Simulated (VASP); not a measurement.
# BePd (P4mm) in VASP: further runs

BePd is run at these levels: PBEsol; tasks: single point.

Everything below comes from runs of VASP 6.6.1. Logs are shortened: lines on timing, memory, paths and dates and some standing lists are left out, and cuts for length are marked.

## 1. The cell of the first run

The structure is tetragonal, space group P4mm (No. 99). The conventional cell has a = 2.813 Å, b = 2.813 Å, c = 2.813 Å, α = 90.00°, β = 90.00°, γ = 90.00°. Be (site symmetry 4mm) has 8 Pd at 2.38 to 2.50 Å and 6 Be at 2.81 Å within 3.1 Å. Pd (site symmetry 4mm) has 8 Be at 2.38 to 2.50 Å and 6 Pd at 2.81 Å within 3.1 Å.

## 2. Single point, PBEsol (all Pd atoms moved -0.100 Å, as atom 2 along Cartesian [1 0 0])

The input, INCAR:

```
PREC = Accurate
ENCUT = 520
EDIFF = 1E-7
ISMEAR = 0
SIGMA = 0.15
LREAL = F
LASPH = T
NELM = 80
ALGO = Normal
ISIF = 2
LWAVE = F
LCHARG = T
GGA = PS
LELF = T
LVHAR = T
NBANDS = 13
```

The input, KPOINTS:

```
Automatic mesh
0
Gamma
  16 16 16
```

The input, POSCAR:

```
BePd
1.0
    2.8130000000      0.0000000000      0.0000000000
    0.0000000000      2.8130000000      0.0000000000
    0.0000000000      0.0000000000      2.8130000000
Be Pd
1 1
Direct
    0.0000000000      0.0000000000      0.0000000000
    0.4644507643      0.5000000000      0.5000000000
```

Potentials or basis: VASP PAW PBE potentials, release 64 (Be, Pd).

Started as:

```bash
cat potpaw_PBE.64/Be/POTCAR potpaw_PBE.64/Pd/POTCAR > POTCAR
mpirun -np 1 vasp_std > vasp.out
```

OUTCAR:

```text
PREC = Accurate
   ENCUT = 520
   EDIFF = 1E-7
   ISMEAR = 0
   LREAL = F
   LASPH = T
   NELM = 80
   ISIF = 2
   GGA = PS

 ion  position               nearest neighbor table
   1  0.000  0.000  0.000-   2 2.38   2 2.38   2 2.38   2 2.38   2 2.50   2 2.50   2 2.50   2 2.50

   2  0.464  0.500  0.500-   1 2.38   1 2.38   1 2.38   1 2.38   1 2.50   1 2.50   1 2.50   1 2.50

  LATTYP: Found a simple cubic cell.
 ALAT       =     2.8130000000

  Lattice vectors:

 A1 = (   2.8130000000,   0.0000000000,   0.0000000000)
 A2 = (   0.0000000000,   2.8130000000,   0.0000000000)
 A3 = (   0.0000000000,   0.0000000000,   2.8130000000)

Analysis of symmetry for initial positions (statically):
=====================================================================
 Subroutine PRICEL returns:
 Original cell was already a primitive cell.

 Routine SETGRP: Setting up the symmetry group for a
 simple cubic supercell.

 Subroutine GETGRP returns: Found  8 space group operations
 (whereof  8 operations were pure point group operations)
 out of a pool of 48 trial point group operations.

The static configuration has the point symmetry C_4v.

Analysis of symmetry for dynamics (positions and initial velocities):
=====================================================================
 Subroutine PRICEL returns:
 Original cell was already a primitive cell.

 Routine SETGRP: Setting up the symmetry group for a
 simple cubic supercell.

 Subroutine GETGRP returns: Found  8 space group operations
 (whereof  8 operations were pure point group operations)
 out of a pool of 48 trial point group operations.

The dynamic configuration has the point symmetry C_4v.

 Subroutine INISYM returns: Found  8 space group operations
 (whereof  8 operations are pure point group operations),
 and found     1 'primitive' translations

----------------------------------------------------------------------------------------

                                     Primitive cell

  volume of cell :      22.2592

  direct lattice vectors                    reciprocal lattice vectors
     2.813000000  0.000000000  0.000000000     0.355492357  0.000000000  0.000000000
     0.000000000  2.813000000  0.000000000     0.000000000  0.355492357  0.000000000
     0.000000000  0.000000000  2.813000000     0.000000000  0.000000000  0.355492357

  length of vectors
[... 91 lines left out ...]
   TEBEG  =    0.0;   TEEND  =   0.0 temperature during run
   PSTRESS=    0.0 pullay stress
   NELECT =      12.0000    total number of electrons
   NUPDOWN=      -1.0000    fix difference up-down
   EMIN   =  10.00;   EMAX   =-10.00  energy-range for DOS
   EFERMI =   0.00;   METHOD = LEGACY
   ISMEAR =     0;   SIGMA  =   0.15  broadening in eV -4-tet -1-fermi 0-gaus
   EFERMI_NEDOS =   21; number of points for ismear=-14 and -15
   IALGO  =     38    algorithm
   IMIX   =      4    mixing-type and parameters
     AMIX     =   0.40;   BMIX     =  1.00
     AMIX_MAG =   1.60;   BMIX_MAG =  1.00
  volume/ion in A,a.u.               =      11.13        75.11
  Fermi-wavevector in a.u.,A,eV,Ry     =   1.332393  2.517857 24.154012  1.775270
  Thomas-Fermi vector in A             =   2.461331
   LORBIT       =      0    0 simple, 1 ext, 2 COOP (PROOUT), +10 PAW based schemes
   GGA     = PS    functional components
   LHFCALC =     F    Hartree Fock is set to
   AEXX    =    0.0000 exact exchange contribution
   IVDW    =     0    specifies the selected vdW correction
   LEPSILON=     F    determine dielectric tensor
   LRPA    =     F    only Hartree local field effects (RPA)
 non-spin polarized calculation
 Gauss-broadening in eV      SIGMA  =   0.15
  energy-cutoff  :      520.00
  volume of cell :       22.26
 maximum number of plane-waves:       624
 NGX is ok and might be reduce to    24
   NGX = 11   NGY = 11   NGZ = 11

 number of electron      12.0000002 magnetization

 Free energy of the ion-electron system (eV)
  ---------------------------------------------------
  ext. energy  EPLUGINS =         0.00000000
  ---------------------------------------------------
  free energy    TOTEN  =       -11.19054685 eV

  energy without entropy =      -11.18123411  energy(sigma->0) =      -11.18589048

 E-fermi :   9.7928     XC(G=0): -12.5016

 val. band max:        9.7888307668   @ k =   0.5000   0.3125   0.1250
 cond. band min:       9.7939816882   @ k =   0.1875   0.5000   0.3750
 fundamental gap:      0.0051509213
 Fermi energy:         9.7927628288

 k-point     1 :       0.0000    0.0000    0.0000
  band No.  band energies     occupation
      1       0.0998      2.00000
      2       4.1663      2.00000
      3       4.1707      2.00000
      4       7.4453      2.00000
      5       7.4491      2.00000
      6       7.4491      2.00000
      7      15.1729      0.00000
      8      15.1729      0.00000
      9      15.2506      0.00000
     10      23.9491      0.00000
     11      24.0774      0.00000
     12      26.4804      0.00000
     13      33.2222      0.00000
[... 354 lines left out ...]
  band No.  band energies     occupation
      1       0.8219      2.00000
      2       4.3454      2.00000
      3       4.5201      2.00000
      4       6.7960      2.00000
      5       6.9008      2.00000
      6       7.4353      2.00000
      7      13.2077      0.00000
      8      16.0511      0.00000
      9      16.5420      0.00000
     10      23.2231      0.00000
     11      25.3107      0.00000
     12      27.3626      0.00000
     13      29.9726      0.00000

 [... further k-points ...]

------------------------ aborting loop because EDIFF is reached ----------------------------------------

  FORCE on cell =-STRESS in cart. coord.  units (eV):
  Direction    XX          YY          ZZ          XY          YZ          ZX
  --------------------------------------------------------------------------------------
  -------------------------------------------------------------------------------------
  Total       -0.3805983     -0.2944920     -0.2944920      0.0000000      0.0000000      0.0000000
  in kB      -27.3948035    -21.1970239    -21.1970239      0.0000000      0.0000000      0.0000000
  external PRESSURE =     -23.2629505 kB  Pullay stress =       0.0000000 kB

 VOLUME and BASIS-vectors are now :
 -----------------------------------------------------------------------------
  energy-cutoff  :      520.00
  volume of cell :       22.26
      direct lattice vectors                 reciprocal lattice vectors
     2.813000000  0.000000000  0.000000000     0.355492357  0.000000000  0.000000000
     0.000000000  2.813000000  0.000000000     0.000000000  0.355492357  0.000000000
     0.000000000  0.000000000  2.813000000     0.000000000  0.000000000  0.355492357

 POSITION                                       TOTAL-FORCE (eV/Angst)
 -----------------------------------------------------------------------------------
      0.00000      0.00000      0.00000        -0.418384      0.000000      0.000000
      1.30650      1.40650      1.40650         0.418384      0.000000     -0.000000
 -----------------------------------------------------------------------------------
    total drift:                                0.000087      0.000000      0.000001

  FREE ENERGIE OF THE ION-ELECTRON SYSTEM (eV)
  ---------------------------------------------------
  free  energy   TOTEN  =       -11.1905468453 eV

  energy  without entropy=      -11.1812341078  energy(sigma->0) =      -11.18589048
```

OSZICAR:

```text
N       E                     dE             d eps       ncg     rms          rms(c)
DAV:   1     0.467135147146E+02    0.46714E+02   -0.63014E+03 10626   0.876E+02
DAV:   2    -0.111694966583E+02   -0.57883E+02   -0.54162E+02 12585   0.187E+02
DAV:   3    -0.122049888195E+02   -0.10355E+01   -0.10336E+01 12940   0.252E+01
DAV:   4    -0.122113932049E+02   -0.64044E-02   -0.64037E-02 12847   0.228E+00
DAV:   5    -0.122115191672E+02   -0.12596E-03   -0.12596E-03 13128   0.310E-01    0.105E+01
DAV:   6    -0.113223371441E+02    0.88918E+00   -0.80944E+00 12020   0.211E+01    0.309E+00
DAV:   7    -0.112081559096E+02    0.11418E+00   -0.59356E-01 11540   0.630E+00    0.172E+00
DAV:   8    -0.111919767372E+02    0.16179E-01   -0.59517E-03 12965   0.539E-01    0.470E-01
DAV:   9    -0.111905449900E+02    0.14317E-02   -0.10160E-03 14046   0.198E-01    0.233E-02
DAV:  10    -0.111905468939E+02   -0.19038E-05   -0.43279E-05 12955   0.469E-02    0.134E-02
DAV:  11    -0.111905467878E+02    0.10604E-06   -0.11896E-06 13351   0.863E-03    0.288E-03
DAV:  12    -0.111905468453E+02   -0.57456E-07   -0.11145E-07 11409   0.245E-03
   1 F= -.11190547E+02 E0= -.11185890E+02  d E =-.931274E-02
```

Run time: 72 s. Hardware: 1 thread of Intel Xeon 8259CL, shared host; peak memory 0.24 GiB.

What came out:

```
Free energy            : -11.1905 eV
Pressure               : -2.3 GPa
Largest force          : 0.418 eV/Å
Band gap on the k mesh : zero (bands 6 and 7 overlap by 5.98 eV)
```

Forces on the atoms (eV/Å):
```
Be  -0.418  0.000  0.000
Pd   0.418  0.000  0.000
```

Caveat: the cell differs from its parent crystal (all Pd atoms moved -0.100 Å, as atom 2 along Cartesian [1 0 0]); the PAW data sets were made with another functional, which shifts forces and pressure a little.

## 3. Single point, PBEsol (all Pd atoms moved +0.050 Å, as atom 2 along Cartesian [1 0 0])

The input, INCAR:

```
SYSTEM = BePd
ALGO = Normal ; EDIFF = 1E-6
ENCUT = 520 ; GGA = PS
ISIF = 2 ; ISMEAR = 0
LASPH = .TRUE. ; LCHARG = .FALSE.
LREAL = .FALSE. ; LWAVE = .FALSE.
NBANDS = 13 ; NELM = 60
PREC = Accurate ; SIGMA = 0.15
```

The input, KPOINTS:

```
k-points
0
G
  16 16 16
  0 0 0
```

Changes to POSCAR since step 2:

```diff
@@ -9,2 +9,2 @@
     0.0000000000      0.0000000000      0.0000000000
-    0.4644507643      0.5000000000      0.5000000000
+    0.5177746178      0.5000000000      0.5000000000
```

Potentials or basis: VASP PAW PBE potentials, release 64 (Be, Pd).

Started as:

```bash
cat potpaw_PBE.64/Be/POTCAR potpaw_PBE.64/Pd/POTCAR > POTCAR
mpirun -np 1 vasp_std > vasp.out
```

OUTCAR:

```text
SYSTEM = BePd
   EDIFF = 1E-6
   ENCUT = 520
   GGA = PS
   ISIF = 2
   ISMEAR = 0
   LASPH = .TRUE.
   LREAL = .FALSE.
   NELM = 60
   PREC = Accurate

 ion  position               nearest neighbor table
   1  0.000  0.000  0.000-   2 2.41   2 2.41   2 2.41   2 2.41   2 2.47   2 2.47   2 2.47   2 2.47

   2  0.518  0.500  0.500-   1 2.41   1 2.41   1 2.41   1 2.41   1 2.47   1 2.47   1 2.47   1 2.47

  LATTYP: Found a simple cubic cell.
 ALAT       =     2.8130000000

  Lattice vectors:

 A1 = (   2.8130000000,   0.0000000000,   0.0000000000)
 A2 = (   0.0000000000,   2.8130000000,   0.0000000000)
 A3 = (   0.0000000000,   0.0000000000,   2.8130000000)

Analysis of symmetry for initial positions (statically):
=====================================================================
 Subroutine PRICEL returns:
 Original cell was already a primitive cell.

 Routine SETGRP: Setting up the symmetry group for a
 simple cubic supercell.

 Subroutine GETGRP returns: Found  8 space group operations
 (whereof  8 operations were pure point group operations)
 out of a pool of 48 trial point group operations.

The static configuration has the point symmetry C_4v.

Analysis of symmetry for dynamics (positions and initial velocities):
=====================================================================
 Subroutine PRICEL returns:
 Original cell was already a primitive cell.

 Routine SETGRP: Setting up the symmetry group for a
 simple cubic supercell.

 Subroutine GETGRP returns: Found  8 space group operations
 (whereof  8 operations were pure point group operations)
 out of a pool of 48 trial point group operations.

The dynamic configuration has the point symmetry C_4v.

 Subroutine INISYM returns: Found  8 space group operations
 (whereof  8 operations are pure point group operations),
 and found     1 'primitive' translations

----------------------------------------------------------------------------------------

                                     Primitive cell

  volume of cell :      22.2592
[... 114 lines left out ...]
   GGA     = PS    functional components
   LHFCALC =     F    Hartree Fock is set to
   AEXX    =    0.0000 exact exchange contribution
   IVDW    =     0    specifies the selected vdW correction
   LEPSILON=     F    determine dielectric tensor
   LRPA    =     F    only Hartree local field effects (RPA)
 non-spin polarized calculation
 Gauss-broadening in eV      SIGMA  =   0.15
  energy-cutoff  :      520.00
  volume of cell :       22.26
 maximum number of plane-waves:       624
 NGX is ok and might be reduce to    24
   NGX = 11   NGY = 11   NGZ = 11

 number of electron      12.0000002 magnetization

 Free energy of the ion-electron system (eV)
  ---------------------------------------------------
  ext. energy  EPLUGINS =         0.00000000
  ---------------------------------------------------
  free energy    TOTEN  =       -11.20622718 eV

  energy without entropy =      -11.19685369  energy(sigma->0) =      -11.20154043

 E-fermi :   9.7930     XC(G=0): -12.5035

 val. band max:        9.7888288177   @ k =   0.5000   0.1250   0.1250
 cond. band min:       9.7948366015   @ k =   0.3750   0.1875   0.5000
 fundamental gap:      0.0060077838
 Fermi energy:         9.7929869478

 k-point     1 :       0.0000    0.0000    0.0000
  band No.  band energies     occupation
      1       0.0977      2.00000
      2       4.1792      2.00000
      3       4.1803      2.00000
      4       7.4568      2.00000
      5       7.4577      2.00000
      6       7.4577      2.00000
      7      15.1679      0.00000
      8      15.1679      0.00000
      9      15.1873      0.00000
     10      24.0334      0.00000
     11      24.0649      0.00000
     12      26.5658      0.00000
     13      33.2646      0.00000
[... 354 lines left out ...]
  band No.  band energies     occupation
      1       0.8193      2.00000
      2       4.3561      2.00000
      3       4.5300      2.00000
      4       6.8115      2.00000
      5       6.9012      2.00000
      6       7.4418      2.00000
      7      13.2098      0.00000
      8      16.0556      0.00000
      9      16.4826      0.00000
     10      23.2829      0.00000
     11      25.3663      0.00000
     12      27.3984      0.00000
     13      30.0318      0.00000

 [... further k-points ...]
[... 5 lines left out ...]
  --------------------------------------------------------------------------------------
  -------------------------------------------------------------------------------------
  Total       -0.3964862     -0.3749294     -0.3749294      0.0000000      0.0000000      0.0000000
  in kB      -28.5383894    -26.9867675    -26.9867675      0.0000000      0.0000000      0.0000000
  external PRESSURE =     -27.5039748 kB  Pullay stress =       0.0000000 kB

 VOLUME and BASIS-vectors are now :
 -----------------------------------------------------------------------------
  energy-cutoff  :      520.00
  volume of cell :       22.26
      direct lattice vectors                 reciprocal lattice vectors
     2.813000000  0.000000000  0.000000000     0.355492357  0.000000000  0.000000000
     0.000000000  2.813000000  0.000000000     0.000000000  0.355492357  0.000000000
     0.000000000  0.000000000  2.813000000     0.000000000  0.000000000  0.355492357

 POSITION                                       TOTAL-FORCE (eV/Angst)
 -----------------------------------------------------------------------------------
      0.00000      0.00000      0.00000         0.208715     -0.000000      0.000000
      1.45650      1.40650      1.40650        -0.208715      0.000000     -0.000000
 -----------------------------------------------------------------------------------
    total drift:                                0.000378      0.000000     -0.000001

  FREE ENERGIE OF THE ION-ELECTRON SYSTEM (eV)
  ---------------------------------------------------
  free  energy   TOTEN  =       -11.2062271778 eV

  energy  without entropy=      -11.1968536866  energy(sigma->0) =      -11.20154043
```

OSZICAR:

```text
N       E                     dE             d eps       ncg     rms          rms(c)
DAV:   1     0.465968381935E+02    0.46597E+02   -0.63028E+03 10650   0.876E+02
DAV:   2    -0.111910984700E+02   -0.57788E+02   -0.53963E+02 12515   0.186E+02
DAV:   3    -0.122175078914E+02   -0.10264E+01   -0.10245E+01 12845   0.251E+01
DAV:   4    -0.122239131969E+02   -0.64053E-02   -0.64046E-02 12849   0.226E+00
DAV:   5    -0.122240384222E+02   -0.12523E-03   -0.12522E-03 13132   0.308E-01    0.105E+01
DAV:   6    -0.113375101809E+02    0.88653E+00   -0.81090E+00 12020   0.210E+01    0.309E+00
DAV:   7    -0.112236350342E+02    0.11388E+00   -0.59324E-01 11575   0.629E+00    0.172E+00
DAV:   8    -0.112076361455E+02    0.15999E-01   -0.52481E-03 12893   0.521E-01    0.469E-01
DAV:   9    -0.112062189780E+02    0.14172E-02   -0.10033E-03 14317   0.196E-01    0.204E-02
DAV:  10    -0.112062276175E+02   -0.86395E-05   -0.24488E-05 12920   0.406E-02    0.135E-02
DAV:  11    -0.112062271778E+02    0.43976E-06   -0.64340E-07  8908   0.671E-03
   1 F= -.11206227E+02 E0= -.11201540E+02  d E =-.937349E-02
```

Wall time 62 s (1 thread of Intel Xeon 8259CL, shared host); peak memory 0.25 GiB.

What came out:

```
Free energy            : -11.2062 eV
Pressure               : -2.8 GPa
Largest force          : 0.209 eV/Å
Band gap on the k mesh : zero (bands 6 and 7 overlap by 6.03 eV)
```

Forces on the atoms (eV/Å):
```
Be   0.209  0.000  0.000
Pd  -0.209  0.000  0.000
```

Caveat: the cell differs from its parent crystal (all Pd atoms moved +0.050 Å, as atom 2 along Cartesian [1 0 0]); the PAW data sets were made with another functional, which shifts forces and pressure a little.
